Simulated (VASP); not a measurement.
# Mn3SbN (Pm-3m) in VASP: further runs, part 2 of 2

VASP 6.6.1. The steps go on from the part before.

**4. Relaxation of cell and atoms, r2SCAN, collinear spin, ferromagnetic start**

This run uses another cell than the first one, of 14.37 Å³/atom.

POSCAR reads:

```
Mn3SbN
1.0
    4.1576279258      0.0000000000      0.0000000000
    0.0000000000      4.1576279258      0.0000000000
    0.0000000000      0.0000000000      4.1576279258
Mn Sb N
3 1 1
Direct
    0.0000000000      0.5000000000      0.0000000000
    0.5000000000      0.0000000000      0.0000000000
    0.0000000000      0.0000000000      0.5000000000
    0.5000000000      0.5000000000      0.5000000000
    0.0000000000      0.0000000000      0.0000000000
```

INCAR.step1 reads:

```
PREC = Accurate
ENCUT = 660
ISMEAR = 0
SIGMA = 0.1
LREAL = F
LASPH = T
NELM = 200
ISPIN = 2
MAGMOM = 3.7 3.7 3.7 0 0
LMAXMIX = 4
GGA = PE
ALGO = Normal
EDIFF = 1E-5
LWAVE = T
LCHARG = F
GGA_COMPAT = F
IBRION = 2
ISIF = 3
EDIFFG = -0.005
NELMIN = 4
NSW = 100
KPAR = 4
```

INCAR.step2 reads:

```
PREC = Accurate
ENCUT = 660
EDIFF = 1E-7
ISMEAR = 0
SIGMA = 0.1
LREAL = F
LASPH = T
NELM = 200
ALGO = Normal
ISIF = 3
LWAVE = F
LCHARG = F
ISPIN = 2
MAGMOM = 3.7 3.7 3.7 0 0
LORBIT = 11
LMAXMIX = 4
METAGGA = R2SCAN
LMIXTAU = T
IBRION = 2
NSW = 100
EDIFFG = -0.005
ISTART = 1
GGA_COMPAT = F
NELMIN = 4
KPAR = 4
```

KPOINTS reads:

```
regular mesh
0
Gamma
  8 8 8
```

Potentials or basis: VASP PAW PBE potentials, release 64 (Mn_pv, Sb, N).

On the command line:

```console
cat potpaw_PBE.64/Mn_pv/POTCAR potpaw_PBE.64/Sb/POTCAR potpaw_PBE.64/N/POTCAR > POTCAR
cp INCAR.step1 INCAR
mpirun -np 4 vasp_std > vasp.out
cp INCAR.step2 INCAR
mpirun -np 4 vasp_std > vasp.out
```

OUTCAR:

```text
PREC = Accurate
   ENCUT = 660
   EDIFF = 1E-7
   ISMEAR = 0
   LREAL = F
   LASPH = T
   NELM = 200
   ISIF = 3
   ISPIN = 2
   LORBIT = 11
   METAGGA = R2SCAN
   IBRION = 2
   NSW = 100
   EDIFFG = -0.005
   ISTART = 1
   NELMIN = 4

 ion  position               nearest neighbor table
   1  0.000  0.500  0.000-   5 2.08   5 2.08   4 2.94   2 2.94   3 2.94   4 2.94   2 2.94   3 2.94
                             3 2.94   3 2.94   2 2.94   4 2.94   4 2.94   2 2.94
   2  0.500  0.000  0.000-   5 2.08   5 2.08   4 2.94   1 2.94   3 2.94   4 2.94   1 2.94   4 2.94
                             4 2.94   1 2.94   3 2.94   3 2.94   3 2.94   1 2.94
   3  0.000  0.000  0.500-   5 2.08   5 2.08   4 2.94   1 2.94   1 2.94   2 2.94   2 2.94   1 2.94
                             4 2.94   1 2.94   2 2.94   4 2.94   2 2.94   4 2.94
   4  0.500  0.500  0.500-   1 2.94   2 2.94   3 2.94   1 2.94   2 2.94   2 2.94   3 2.94   2 2.94
                             1 2.94   3 2.94   1 2.94   3 2.94
   5  0.000  0.000  0.000-   1 2.08   2 2.08   3 2.08   3 2.08   1 2.08   2 2.08

  LATTYP: Found a simple cubic cell.
 ALAT       =     4.1576279258

  Lattice vectors:

 A1 = (   4.1576279258,   0.0000000000,   0.0000000000)
 A2 = (   0.0000000000,   4.1576279258,   0.0000000000)
 A3 = (   0.0000000000,   0.0000000000,   4.1576279258)

Analysis of symmetry for initial positions (statically):
=====================================================================
 Subroutine PRICEL returns:
 Original cell was already a primitive cell.

 Routine SETGRP: Setting up the symmetry group for a
 simple cubic supercell.

 Subroutine GETGRP returns: Found 48 space group operations
[... 9 lines left out ...]

 Routine SETGRP: Setting up the symmetry group for a
 simple cubic supercell.

 Subroutine GETGRP returns: Found 48 space group operations
 (whereof 48 operations were pure point group operations)
 out of a pool of 48 trial point group operations.

The dynamic configuration has the point symmetry O_h .

Analysis of structural, dynamic, and magnetic symmetry:
=====================================================================
 Subroutine PRICEL returns:
 Original cell was already a primitive cell.

 Routine SETGRP: Setting up the symmetry group for a
 simple cubic supercell.

 Subroutine GETGRP returns: Found 48 space group operations
 (whereof 48 operations were pure point group operations)
 out of a pool of 48 trial point group operations.

The overall configuration has the point symmetry O_h .

 Subroutine INISYM returns: Found 48 space group operations
[... 5 lines left out ...]
                                     Primitive cell

  volume of cell :      71.8682

  direct lattice vectors                    reciprocal lattice vectors
     4.157627926  0.000000000  0.000000000     0.240521763  0.000000000  0.000000000
     0.000000000  4.157627926  0.000000000     0.000000000  0.240521763  0.000000000
     0.000000000  0.000000000  4.157627926     0.000000000  0.000000000  0.240521763

  length of vectors
     4.157627926  4.157627926  4.157627926     0.240521763  0.240521763  0.240521763

  position of ions in fractional coordinates (direct lattice)
     0.000000000  0.500000000  0.000000000
     0.500000000  0.000000000  0.000000000
     0.000000000  0.000000000  0.500000000
     0.500000000  0.500000000  0.500000000
     0.000000000  0.000000000  0.000000000

[... 68 lines left out ...]
   NGXF,Y,Z  is equivalent  to a cutoff of  28.79, 28.79, 28.79 a.u.
 SYSTEM =  unknown system
   PREC   = accura    normal or accurate (medium, high low for compatibility)
   ISTART =      1    job   : 0-new  1-cont  2-samecut
   ICHARG =      0    charge: 1-file 2-atom 10-const
   ISPIN  =      2    spin polarized calculation?
   LNONCOLLINEAR =      F non collinear calculations
   LSORBIT =      F    spin-orbit coupling
   LASPH  =      T    aspherical Exc in radial PAW
   ENCUT  =  660.0 eV  48.51 Ry    6.96 a.u.   8.71  8.71  8.71*2*pi/ulx,y,z
   NELM   =    200;   NELMIN=  4; NELMDL=  0     # of ELM steps
   EDIFF  = 0.1E-06   stopping-criterion for ELM
   LREAL  =      F    real-space projection
   EDIFFG = -.5E-02   stopping-criterion for IOM
   NSW    =    100    number of steps for IOM
   IBRION =      2    ionic relax: 0-MD 1-quasi-New 2-CG
   NFREE  =      1    steps in history (QN), initial steepest desc. (CG)
   ISIF   =      3    stress and relaxation
   ISYM   =      2    0-nonsym 1-usesym 2-fastsym
   POTIM  = 0.5000    time-step for ionic-motion
   TEBEG  =    0.0;   TEEND  =   0.0 temperature during run
   PSTRESS=    0.0 pullay stress
   NELECT =      49.0000    total number of electrons
   NUPDOWN=      -1.0000    fix difference up-down
   EMIN   =  10.00;   EMAX   =-10.00  energy-range for DOS
   EFERMI =   0.00;   METHOD = LEGACY
   ISMEAR =     0;   SIGMA  =   0.10  broadening in eV -4-tet -1-fermi 0-gaus
   EFERMI_NEDOS =   21; number of points for ismear=-14 and -15
   IALGO  =     38    algorithm
   IMIX   =      4    mixing-type and parameters
     AMIX     =   0.40;   BMIX     =  1.00
     AMIX_MAG =   1.60;   BMIX_MAG =  1.00
  volume/ion in A,a.u.               =      14.37        97.00
  Fermi-wavevector in a.u.,A,eV,Ry     =   1.440880  2.722869 28.247546  2.076136
  Thomas-Fermi vector in A             =   2.559575
   LORBIT       =     11    0 simple, 1 ext, 2 COOP (PROOUT), +10 PAW based schemes
   METAGGA = R2SCAN    functional components
   LHFCALC =     F    Hartree Fock is set to
   AEXX    =    0.0000 exact exchange contribution
   IVDW    =     0    specifies the selected vdW correction
   LEPSILON=     F    determine dielectric tensor
   LRPA    =     F    only Hartree local field effects (RPA)
 conjugate gradient relaxation of ions
 spin polarized calculation
 Gauss-broadening in eV      SIGMA  =   0.10
  energy-cutoff  :      660.00
  volume of cell :       71.87
 maximum number of plane-waves:      2800
 NGX is ok and might be reduce to    36
   NGX = 17   NGY = 17   NGZ = 17

--------------------------------------- Ionic step        1  -------------------------------------------

 number of electron      48.9999984 magnetization       7.8872262

 number of electron      48.9999984 magnetization      11.5010278

 Free energy of the ion-electron system (eV)
  ---------------------------------------------------
  ext. energy  EPLUGINS =         0.00000000
  ---------------------------------------------------
  free energy    TOTEN  =       -80.17541407 eV

  energy without entropy =      -80.15328315  energy(sigma->0) =      -80.16434861

------------------------ aborting loop because EDIFF is reached ----------------------------------------

  FORCE on cell =-STRESS in cart. coord.  units (eV):
  Direction    XX          YY          ZZ          XY          YZ          ZX
  --------------------------------------------------------------------------------------
  -------------------------------------------------------------------------------------
  Total        0.3366500      0.3366500      0.3366500      0.0000000      0.0000000     -0.0000000
  in kB        7.5050277      7.5050277      7.5050277      0.0000000      0.0000000     -0.0000000
  external PRESSURE =       7.5050277 kB  Pullay stress =       0.0000000 kB
[... 65 lines left out ...]
--------------------------------------- Ionic step        3  -------------------------------------------

 number of electron      49.0000010 magnetization      11.6846261

 Free energy of the ion-electron system (eV)
  ---------------------------------------------------
  ext. energy  EPLUGINS =         0.00000000
  ---------------------------------------------------
  free energy    TOTEN  =       -80.17721810 eV

  energy without entropy =      -80.15445324  energy(sigma->0) =      -80.16583567

 E-fermi :   9.3583     XC(G=0): -12.6124

 val. band max:        9.3574426651   @ k =   0.5000   0.2500   0.1250
 cond. band min:       9.3710821270   @ k =   0.3750   0.0000   0.0000
 fundamental gap:      0.0136394619
 Fermi energy:         9.3582546121

 spin component 1

 k-point     1 :       0.0000    0.0000    0.0000
  band No.  band energies     occupation
      1     -43.4766      1.00000
      2     -43.4766      1.00000
      3     -43.4766      1.00000
      4     -43.4526      1.00000
      5     -43.4526      1.00000
      6     -43.4526      1.00000
[... 901 lines left out ...]
     34      13.3544      0.00000
     35      14.0429      0.00000

 [... further k-points ...]

 spin component 2

 k-point     1 :       0.0000    0.0000    0.0000
  band No.  band energies     occupation
      1     -38.2915      1.00000
      2     -38.2915      1.00000
      3     -38.2915      1.00000
      4     -38.1762      1.00000
      5     -38.1762      1.00000
      6     -38.1762      1.00000
[... 935 lines left out ...]
  FREE ENERGIE OF THE ION-ELECTRON SYSTEM (eV)
  ---------------------------------------------------
  free  energy   TOTEN  =       -80.1772180969 eV

  energy  without entropy=      -80.1544532443  energy(sigma->0) =      -80.16583567

 reached required accuracy - stopping structural energy minimisation

 total charge

# of ion       s       p       d       tot
------------------------------------------
    1        0.274   6.225   5.037  11.536
    2        0.274   6.225   5.037  11.536
    3        0.274   6.225   5.037  11.536
    4        1.117   1.325   0.059   2.501
    5        1.248   2.459   0.000   3.707
--------------------------------------------------
tot          3.185  22.459  15.171  40.815

 magnetization (x)

# of ion       s       p       d       tot
------------------------------------------
    1        0.041   0.030   3.692   3.762
    2        0.041   0.030   3.692   3.762
    3        0.041   0.030   3.692   3.762
    4        0.075  -0.072  -0.003  -0.000
    5        0.015  -0.006   0.000   0.009
--------------------------------------------------
tot          0.212   0.012  11.072  11.295
```

It took 35 min on 4 MPI ranks of Intel Xeon Platinum 8259CL at 2.50GHz (Skylake/Cascade Lake), shared host; peak memory 0.41 GiB.

What came out:

- Free energy: -80.1772 eV
- Relaxed volume: 14.57 Å³/atom
- Relaxed cell: a = 4.177 Å, b = 4.177 Å, c = 4.177 Å, α = 90.00°, β = 90.00°, γ = 90.00°
- Space group after relaxing (to 0.1 Å): Pm-3m (No. 221)
- Energy gained by relaxing: 0.4 meV/atom
- Ionic steps: 3
- Pressure after relaxing: 0.0 GPa
- Net moment: 11.68 μB per cell
- Site moments: Mn +3.76; Sb -0.00; N +0.01 μB
- Valence electrons inside the program's atomic spheres: Mn 11.54; Sb 2.50; N 3.71

The path:
```csv
step,energy change (eV),largest force (eV/Å),pressure (GPa),volume (Å³)
1,0.0000,0.0000,0.75,71.87
2,-0.0018,0.0000,0.22,72.57
3,-0.0018,0.0000,-0.01,72.87
```

Final structure:
```
Mn Sb N
1.0
     4.17678    0.00000    0.00000
     0.00000    4.17678    0.00000
     0.00000    0.00000    4.17678
Mn Sb N
3 1 1
Cartesian
  0.0000 2.0884 0.0000
  2.0884 0.0000 0.0000
  0.0000 0.0000 2.0884
  2.0884 2.0884 2.0884
  0.0000 0.0000 0.0000
```

Levels at points of the mesh, in eV from the Fermi level:
Spin up:
| k point | band 27 | band 28 | band 29 | band 30 | band 31 | band 32 | band 33 | band 34 |
| --- | --- | --- | --- | --- | --- | --- | --- | --- |
| (0.00, 0.00, 0.00) | -2.42 | -2.42 | -1.36 | -1.20 | -1.20 | -1.20 | 2.75 | 3.04 |
| (0.50, 0.00, 0.00) | -2.01 | -2.01 | -1.28 | -0.65 | 0.24 | 0.24 | 3.58 | 4.96 |
| (0.50, 0.50, 0.00) | -2.18 | -2.18 | -1.30 | 1.00 | 1.29 | 1.29 | 1.72 | 2.48 |
| (0.50, 0.50, 0.50) | -2.55 | -2.55 | -2.44 | -0.74 | -0.74 | -0.74 | 5.31 | 5.31 |
Spin down:
| k point | band 15 | band 16 | band 17 | band 18 | band 19 | band 20 | band 21 | band 22 | band 23 | band 24 |
| --- | --- | --- | --- | --- | --- | --- | --- | --- | --- | --- |
| (0.00, 0.00, 0.00) | -1.82 | -1.82 | -1.18 | -1.18 | -1.18 | -0.93 | -0.93 | -0.93 | 1.38 | 1.38 |
| (0.50, 0.00, 0.00) | -4.96 | -3.15 | -3.15 | -0.72 | -0.51 | 0.56 | 0.82 | 1.28 | 1.28 | 1.42 |
| (0.50, 0.50, 0.00) | -4.19 | -4.19 | -3.07 | 0.16 | 0.16 | 0.19 | 0.50 | 0.50 | 1.33 | 1.40 |
| (0.50, 0.50, 0.50) | -4.86 | -4.86 | -4.86 | -0.25 | -0.25 | -0.25 | 0.71 | 0.71 | 0.71 | 1.72 |

Caveat: the PAW data sets were made with another functional, which shifts forces and pressure a little; spin-orbit coupling is left out, which moves the levels of the heavy elements; only a ferromagnetic start was run, and an antiferromagnetic order may lie lower in energy. With open d or f shells a metallic result of r2SCAN can be an artefact of self-interaction; +U or a hybrid may open a gap.

**5. Summary**

| task | cell | cutoff (eV) | gap on the mesh (eV) | pressure (GPa) | moment (μB) |
| --- | --- | --- | --- | --- | --- |
| single point | a = 4.167 Å, 5 atoms | 520 | none | 0.5 | 11.59 |
| single point | a = 4.125 Å, 5 atoms | 520 | none | 1.9 | 11.09 |
| relaxation of cell and atoms | relaxed from a = 4.158 Å, 5 atoms | 660 | none | 0.0 | 11.68 |

Alike in all rows: level r2SCAN; potentials or basis VASP PAW PBE potentials, release 64 (Mn_pv, Sb, N); spin collinear, ferromagnetic start; k mesh 8 × 8 × 8; smearing gaussian 0.1 eV.

Caveats: the PAW data sets were made with another functional, which shifts forces and pressure a little; spin-orbit coupling is left out, which moves the levels of the heavy elements; only a ferromagnetic start was run, and an antiferromagnetic order may lie lower in energy.

Absolute energies hang on the potentials; compare differences alone.
